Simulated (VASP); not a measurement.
# BaCrF6 (R-3m) in VASP: single point with r2SCAN

Aim: the single point of BaCrF6 with r2SCAN.

Everything below comes from runs of VASP 6.6.1. Logs are shortened: lines on timing, memory, paths and dates and some standing lists are left out, and cuts for length are marked.

## 1. The crystal as given

It takes space group R-3m (No. 166, trigonal). Conventional cell: a = 7.353 Å, b = 7.353 Å, c = 7.161 Å, α = 90.00°, β = 90.00°, γ = 120.00°. Ba (site symmetry -3m) is surrounded by 12 F at 2.71 to 3.01 Å. F (site symmetry m) has 1 Cr at 1.83 Å as nearest neighbours. Cr (site symmetry -3m) is surrounded by 6 F at 1.83 Å.

## 2. Single point, r2SCAN

Contents of POSCAR:

```
BaCrF6
1.0
    3.6763691000      2.1225513000      2.3870311300
   -3.6763691000      2.1225513000      2.3870311300
    0.0000000000     -4.2451025900      2.3870311300
Ba F Cr
1 6 1
Direct
    0.5000000000      0.5000000000      0.5000000000
    0.2600000000      0.8970000000      0.2600000000
    0.2600000000      0.2600000000      0.8970000000
    0.8970000000      0.2600000000      0.2600000000
    0.7400000000      0.1030000000      0.7400000000
    0.1030000000      0.7400000000      0.7400000000
    0.7400000000      0.7400000000      0.1030000000
    0.0000000000      0.0000000000      0.0000000000
```

Contents of INCAR.step1:

```
SYSTEM = BaCrF6
PREC     = Accurate       ! precision mode
ENCUT    = 520            ! plane-wave cutoff, eV
ISMEAR   = -1             ! smearing method
SIGMA    = 0.1            ! smearing width, eV
LREAL    = .False.        ! projectors in reciprocal space
LASPH    = .True.         ! aspherical terms in the spheres
NELM     = 80             ! most SCF steps
NBANDS   = 42             ! bands
GGA      = PE             ! functional
ALGO     = Normal         ! electronic algorithm
EDIFF    = 1E-4           ! SCF threshold, eV
LWAVE    = .True.         ! write WAVECAR
LCHARG   = .False.        ! write CHGCAR
```

Contents of INCAR.step2:

```
SYSTEM = BaCrF6
PREC     = Accurate       ! precision mode
ENCUT    = 520            ! plane-wave cutoff, eV
EDIFF    = 1E-6           ! SCF threshold, eV
ISMEAR   = -1             ! smearing method
SIGMA    = 0.1            ! smearing width, eV
LREAL    = .False.        ! projectors in reciprocal space
LASPH    = .True.         ! aspherical terms in the spheres
NELM     = 80             ! most SCF steps
ALGO     = Normal         ! electronic algorithm
ISIF     = 2              ! what is computed and relaxed
LWAVE    = .False.        ! write WAVECAR
LCHARG   = .False.        ! write CHGCAR
METAGGA  = R2SCAN         ! meta-GGA
LMIXTAU  = .True.       
NBANDS   = 42             ! bands
ISTART   = 1
```

Contents of KPOINTS:

```
regular mesh
0
Gamma
  5 5 5
  0 0 0
```

Potentials or basis: VASP PAW PBE potentials, release 64 (Ba_sv, F, Cr_pv).

The run is started by

```bash
$ cat potpaw_PBE.64/Ba_sv/POTCAR potpaw_PBE.64/F/POTCAR potpaw_PBE.64/Cr_pv/POTCAR > POTCAR
$ cp INCAR.step1 INCAR
$ mpirun -np 1 vasp_std > vasp.out
$ cp INCAR.step2 INCAR
$ mpirun -np 1 vasp_std > vasp.out
```

OUTCAR:

```text
SYSTEM = BaCrF6
   PREC = Accurate
   ENCUT = 520
   EDIFF = 1E-6
   ISMEAR = -1
   LREAL = .False.
   LASPH = .True.
   NELM = 80
   ISIF = 2
   METAGGA = R2SCAN
   ISTART = 1

 ion  position               nearest neighbor table
   1  0.500  0.500  0.500-   3 2.71   7 2.71   4 2.71   5 2.71   6 2.71   2 2.71   7 3.01   3 3.01
                             6 3.01   5 3.01   2 3.01   4 3.01   8 3.58   8 3.58
   2  0.260  0.897  0.260-   8 1.83   1 2.71   1 3.01
   3  0.260  0.260  0.897-   8 1.83   1 2.71   1 3.01
   4  0.897  0.260  0.260-   8 1.83   1 2.71   1 3.01
   5  0.740  0.103  0.740-   8 1.83   1 2.71   1 3.01
   6  0.103  0.740  0.740-   8 1.83   1 2.71   1 3.01
   7  0.740  0.740  0.103-   8 1.83   1 2.71   1 3.01
   8  0.000  0.000  0.000-   3 1.83   7 1.83   4 1.83   5 1.83   6 1.83   2 1.83   1 3.58   1 3.58

  LATTYP: Found a trigonal (rhomboedric) cell.
 ALAT       =     4.8701964658
 COS(alpha) =    -0.1396582990

  Lattice vectors:

 A1 = (   3.6763691000,   2.1225513000,   2.3870311300)
 A2 = (  -3.6763691000,   2.1225513000,   2.3870311300)
 A3 = (   0.0000000000,  -4.2451025900,   2.3870311300)

Analysis of symmetry for initial positions (statically):
=====================================================================
 Subroutine PRICEL returns:
 Original cell was already a primitive cell.

 Routine SETGRP: Setting up the symmetry group for a
 trigonal (rhombohedral) supercell.

 Subroutine GETGRP returns: Found 12 space group operations
 (whereof 12 operations were pure point group operations)
 out of a pool of 12 trial point group operations.

The static configuration has the point symmetry D_3d.

Analysis of symmetry for dynamics (positions and initial velocities):
=====================================================================
 Subroutine PRICEL returns:
 Original cell was already a primitive cell.

 Routine SETGRP: Setting up the symmetry group for a
 trigonal (rhombohedral) supercell.

 Subroutine GETGRP returns: Found 12 space group operations
 (whereof 12 operations were pure point group operations)
 out of a pool of 12 trial point group operations.

The dynamic configuration has the point symmetry D_3d.

 Subroutine INISYM returns: Found 12 space group operations
 (whereof 12 operations are pure point group operations),
 and found     1 'primitive' translations

----------------------------------------------------------------------------------------

                                     Primitive cell

  volume of cell :     111.7601

  direct lattice vectors                    reciprocal lattice vectors
     3.676369100  2.122551300  2.387031130     0.136003754  0.078521856  0.139643480
    -3.676369100  2.122551300  2.387031130    -0.136003754  0.078521856  0.139643480
     0.000000000 -4.245102590  2.387031130     0.000000000 -0.157043711  0.139643480

  length of vectors
     4.870198291  4.870198291  4.870196466     0.210149957  0.210149957  0.210150015

  position of ions in fractional coordinates (direct lattice)
     0.500000000  0.500000000  0.500000000
     0.260000000  0.897000000  0.260000000
     0.260000000  0.260000000  0.897000000
     0.897000000  0.260000000  0.260000000
     0.740000000  0.103000000  0.740000000
     0.103000000  0.740000000  0.740000000
     0.740000000  0.740000000  0.103000000
     0.000000000  0.000000000  0.000000000

  ion indices of the primitive-cell ions
   primitive index   ion index
                 1           1
                 2           2
                 3           3
                 4           4
                 5           5
                 6           6
                 7           7
                 8           8

----------------------------------------------------------------------------------------

 KPOINTS: regular mesh

Automatic generation of k-mesh.
 Grid dimensions read from file:
 generate k-points for:    5    5    5

 Generating k-lattice:

  Cartesian coordinates                     Fractional coordinates (reciprocal lattice)
     0.027200751  0.015704371  0.027928696     0.200000000  0.000000000  0.000000000
    -0.027200751  0.015704371  0.027928696     0.000000000  0.200000000  0.000000000
     0.000000000 -0.031408742  0.027928696     0.000000000  0.000000000  0.200000000

  Length of vectors
     0.042029991  0.042029991  0.042030003

  Shift w.r.t. Gamma in fractional coordinates (k-lattice)
     0.000000000  0.000000000  0.000000000

 Subroutine IBZKPT returns following result:
 ===========================================

 Found     19 irreducible k-points:

 Following reciprocal coordinates:
            Coordinates               Weight
  0.000000  0.000000  0.000000      1.000000
  0.200000  0.000000  0.000000      6.000000
  0.400000  0.000000  0.000000      6.000000
  0.200000  0.200000  0.000000      6.000000
  0.400000  0.200000  0.000000     12.000000
 -0.400000  0.200000 -0.000000     12.000000
[... 11 lines left out ...]
  0.400000  0.400000  0.400000      2.000000
 -0.400000  0.400000  0.400000      6.000000
   k-points           NKPTS =     19   k-points in BZ     NKDIM =     19   number of bands    NBANDS=     42
   number of dos      NEDOS =    301   number of ions     NIONS =      8
   total plane-waves  NPLWV =  46656
   dimension x,y,z NGX =    36 NGY =   36 NGZ =   36
   dimension x,y,z NGXF=    72 NGYF=   72 NGZF=   72
   ions per type =               1   6   1
   NGX,Y,Z   is equivalent  to a cutoff of  12.29, 12.29, 12.29 a.u.
   NGXF,Y,Z  is equivalent  to a cutoff of  24.58, 24.58, 24.58 a.u.
 SYSTEM =  BaCrF6
   PREC   = accura    normal or accurate (medium, high low for compatibility)
   ISTART =      1    job   : 0-new  1-cont  2-samecut
   ICHARG =      0    charge: 1-file 2-atom 10-const
   ISPIN  =      1    spin polarized calculation?
   LNONCOLLINEAR =      F non collinear calculations
   LSORBIT =      F    spin-orbit coupling
   LASPH  =      T    aspherical Exc in radial PAW
   ENCUT  =  520.0 eV  38.22 Ry    6.18 a.u.   9.06  9.06  9.06*2*pi/ulx,y,z
   NELM   =     80;   NELMIN=  2; NELMDL=  0     # of ELM steps
   EDIFF  = 0.1E-05   stopping-criterion for ELM
   LREAL  =      F    real-space projection
   EDIFFG = 0.1E-04   stopping-criterion for IOM
   NSW    =      0    number of steps for IOM
   IBRION =     -1    ionic relax: 0-MD 1-quasi-New 2-CG
   NFREE  =      0    steps in history (QN), initial steepest desc. (CG)
   ISIF   =      2    stress and relaxation
   ISYM   =      2    0-nonsym 1-usesym 2-fastsym
   POTIM  = 0.5000    time-step for ionic-motion
   TEBEG  =    0.0;   TEEND  =   0.0 temperature during run
   PSTRESS=    0.0 pullay stress
   NELECT =      64.0000    total number of electrons
   NUPDOWN=      -1.0000    fix difference up-down
   EMIN   =  10.00;   EMAX   =-10.00  energy-range for DOS
   EFERMI =   0.00;   METHOD = LEGACY
   ISMEAR =    -1;   SIGMA  =   0.10  broadening in eV -4-tet -1-fermi 0-gaus
   EFERMI_NEDOS =   21; number of points for ismear=-14 and -15
   IALGO  =     38    algorithm
   IMIX   =      4    mixing-type and parameters
     AMIX     =   0.40;   BMIX     =  1.00
     AMIX_MAG =   1.60;   BMIX_MAG =  1.00
  volume/ion in A,a.u.               =      13.97        94.27
  Fermi-wavevector in a.u.,A,eV,Ry     =   1.359479  2.569043 25.146071  1.848184
  Thomas-Fermi vector in A             =   2.486224
   LORBIT       =      0    0 simple, 1 ext, 2 COOP (PROOUT), +10 PAW based schemes
   METAGGA = R2SCAN    functional components
   LHFCALC =     F    Hartree Fock is set to
   AEXX    =    0.0000 exact exchange contribution
   IVDW    =     0    specifies the selected vdW correction
   LEPSILON=     F    determine dielectric tensor
   LRPA    =     F    only Hartree local field effects (RPA)
 non-spin polarized calculation
  energy-cutoff  :      520.00
  volume of cell :      111.76
 maximum number of plane-waves:      3028
   NGX = 19   NGY = 19   NGZ = 19

 number of electron      64.0000066 magnetization

 Free energy of the ion-electron system (eV)
  ---------------------------------------------------
  ext. energy  EPLUGINS =         0.00000000
  ---------------------------------------------------
  free energy    TOTEN  =       -85.36132393 eV

  energy without entropy =      -85.04295002  energy(sigma->0) =      -85.20213697

 E-fermi :   1.1973     XC(G=0): -10.2093

 val. band max:        1.1937337535   @ k =   0.2000   0.2000   0.2000
 cond. band min:       1.2007416514   @ k =   0.2000   0.2000   0.0000
 fundamental gap:      0.0070078979
 Fermi energy:         1.1973382499

 k-point     1 :       0.0000    0.0000    0.0000
  band No.  band energies     occupation
      1     -45.3516      2.00000
      2     -45.3516      2.00000
      3     -45.0274      2.00000
      4     -25.7946      2.00000
      5     -23.7119      2.00000
      6     -23.2051      2.00000
[... 34 lines left out ...]
     41       9.5201      0.00000
     42       9.5201      0.00000

 k-point     2 :       0.2000    0.0000    0.0000
  band No.  band energies     occupation
      1     -45.3516      2.00000
      2     -45.3515      2.00000
      3     -45.0274      2.00000
      4     -25.7716      2.00000
      5     -23.7412      2.00000
      6     -23.2403      2.00000
[... 34 lines left out ...]
     41       9.3073      0.00000
     42       9.3928      0.00000

 k-point     3 :       0.4000    0.0000    0.0000
  band No.  band energies     occupation
      1     -45.3517      2.00000
      2     -45.3515      2.00000
      3     -45.0275      2.00000
      4     -25.7327      2.00000
      5     -23.7951      2.00000
      6     -23.2660      2.00000
[... 672 lines left out ...]
      4     -25.6604      2.00000
      5     -23.6264      2.00000
      6     -23.3544      2.00000
[... 34 lines left out ...]
     41       9.4527      0.00000
     42       9.4527      0.00000

 k-point    19 :      -0.4000    0.4000    0.4000
  band No.  band energies     occupation
      1     -45.3517      2.00000
      2     -45.3516      2.00000
      3     -45.0275      2.00000
      4     -25.6621      2.00000
      5     -23.6401      2.00000
      6     -23.3616      2.00000
[... 34 lines left out ...]
     41       9.4000      0.00000
     42       9.4944      0.00000

------------------------ aborting loop because EDIFF is reached ----------------------------------------

  FORCE on cell =-STRESS in cart. coord.  units (eV):
  Direction    XX          YY          ZZ          XY          YZ          ZX
  --------------------------------------------------------------------------------------
  -------------------------------------------------------------------------------------
  Total       -1.3343036     -1.3343019      0.9474378      0.0000000      0.0000000      0.0000000
  in kB      -19.1283986    -19.1283735     13.5823422      0.0000000      0.0000000      0.0000000
  external PRESSURE =      -8.2248100 kB  Pullay stress =       0.0000000 kB

 VOLUME and BASIS-vectors are now :
 -----------------------------------------------------------------------------
  energy-cutoff  :      520.00
  volume of cell :      111.76
      direct lattice vectors                 reciprocal lattice vectors
     3.676369100  2.122551300  2.387031130     0.136003754  0.078521856  0.139643480
    -3.676369100  2.122551300  2.387031130    -0.136003754  0.078521856  0.139643480
     0.000000000 -4.245102590  2.387031130     0.000000000 -0.157043711  0.139643480

 POSITION                                       TOTAL-FORCE (eV/Angst)
 -----------------------------------------------------------------------------------
      0.00000      0.00000      3.58055         0.000000      0.000000      0.000000
     -2.34185      1.35207      3.38242        -0.500997      0.289250      0.366400
      0.00000     -2.70413      3.38242         0.000000     -0.578501      0.366400
      2.34185      1.35207      3.38242         0.500997      0.289250      0.366400
      2.34185     -1.35207      3.77867         0.500997     -0.289250     -0.366400
     -2.34185     -1.35207      3.77867        -0.500997     -0.289250     -0.366400
      0.00000      2.70413      3.77867         0.000000      0.578501     -0.366400
      0.00000      0.00000      0.00000         0.000000      0.000000      0.000000
 -----------------------------------------------------------------------------------
    total drift:                               -0.000000      0.000000     -0.000000

  FREE ENERGIE OF THE ION-ELECTRON SYSTEM (eV)
  ---------------------------------------------------
  free  energy   TOTEN  =       -85.3613239269 eV

  energy  without entropy=      -85.0429500194  energy(sigma->0) =      -85.20213697
```

Wall time 4.6 min (1 thread of Intel Xeon Platinum 8488C (Sapphire Rapids), shared host); peak memory 0.26 GiB.

What came out:

```
Free energy            : -85.3613 eV
Pressure               : -0.8 GPa
Largest force          : 0.685 eV/Å
Band gap on the k mesh : none (metal or under the smearing width)
```

Forces on the atoms (eV/Å):
```
Ba   0.000  0.000  0.000
F   -0.501  0.289  0.366
F    0.000 -0.579  0.366
F    0.501  0.289  0.366
F    0.501 -0.289 -0.366
F   -0.501 -0.289 -0.366
F    0.000  0.579 -0.366
Cr   0.000  0.000  0.000
```

Caveat: the PAW data sets were made with another functional, which shifts forces and pressure a little; the run has no spin polarisation; semilocal functionals often make such compounds metallic where correlation or magnetic order opens a gap, which also shifts bond lengths. Spin-orbit coupling is left out, which matters for the levels of Ba.
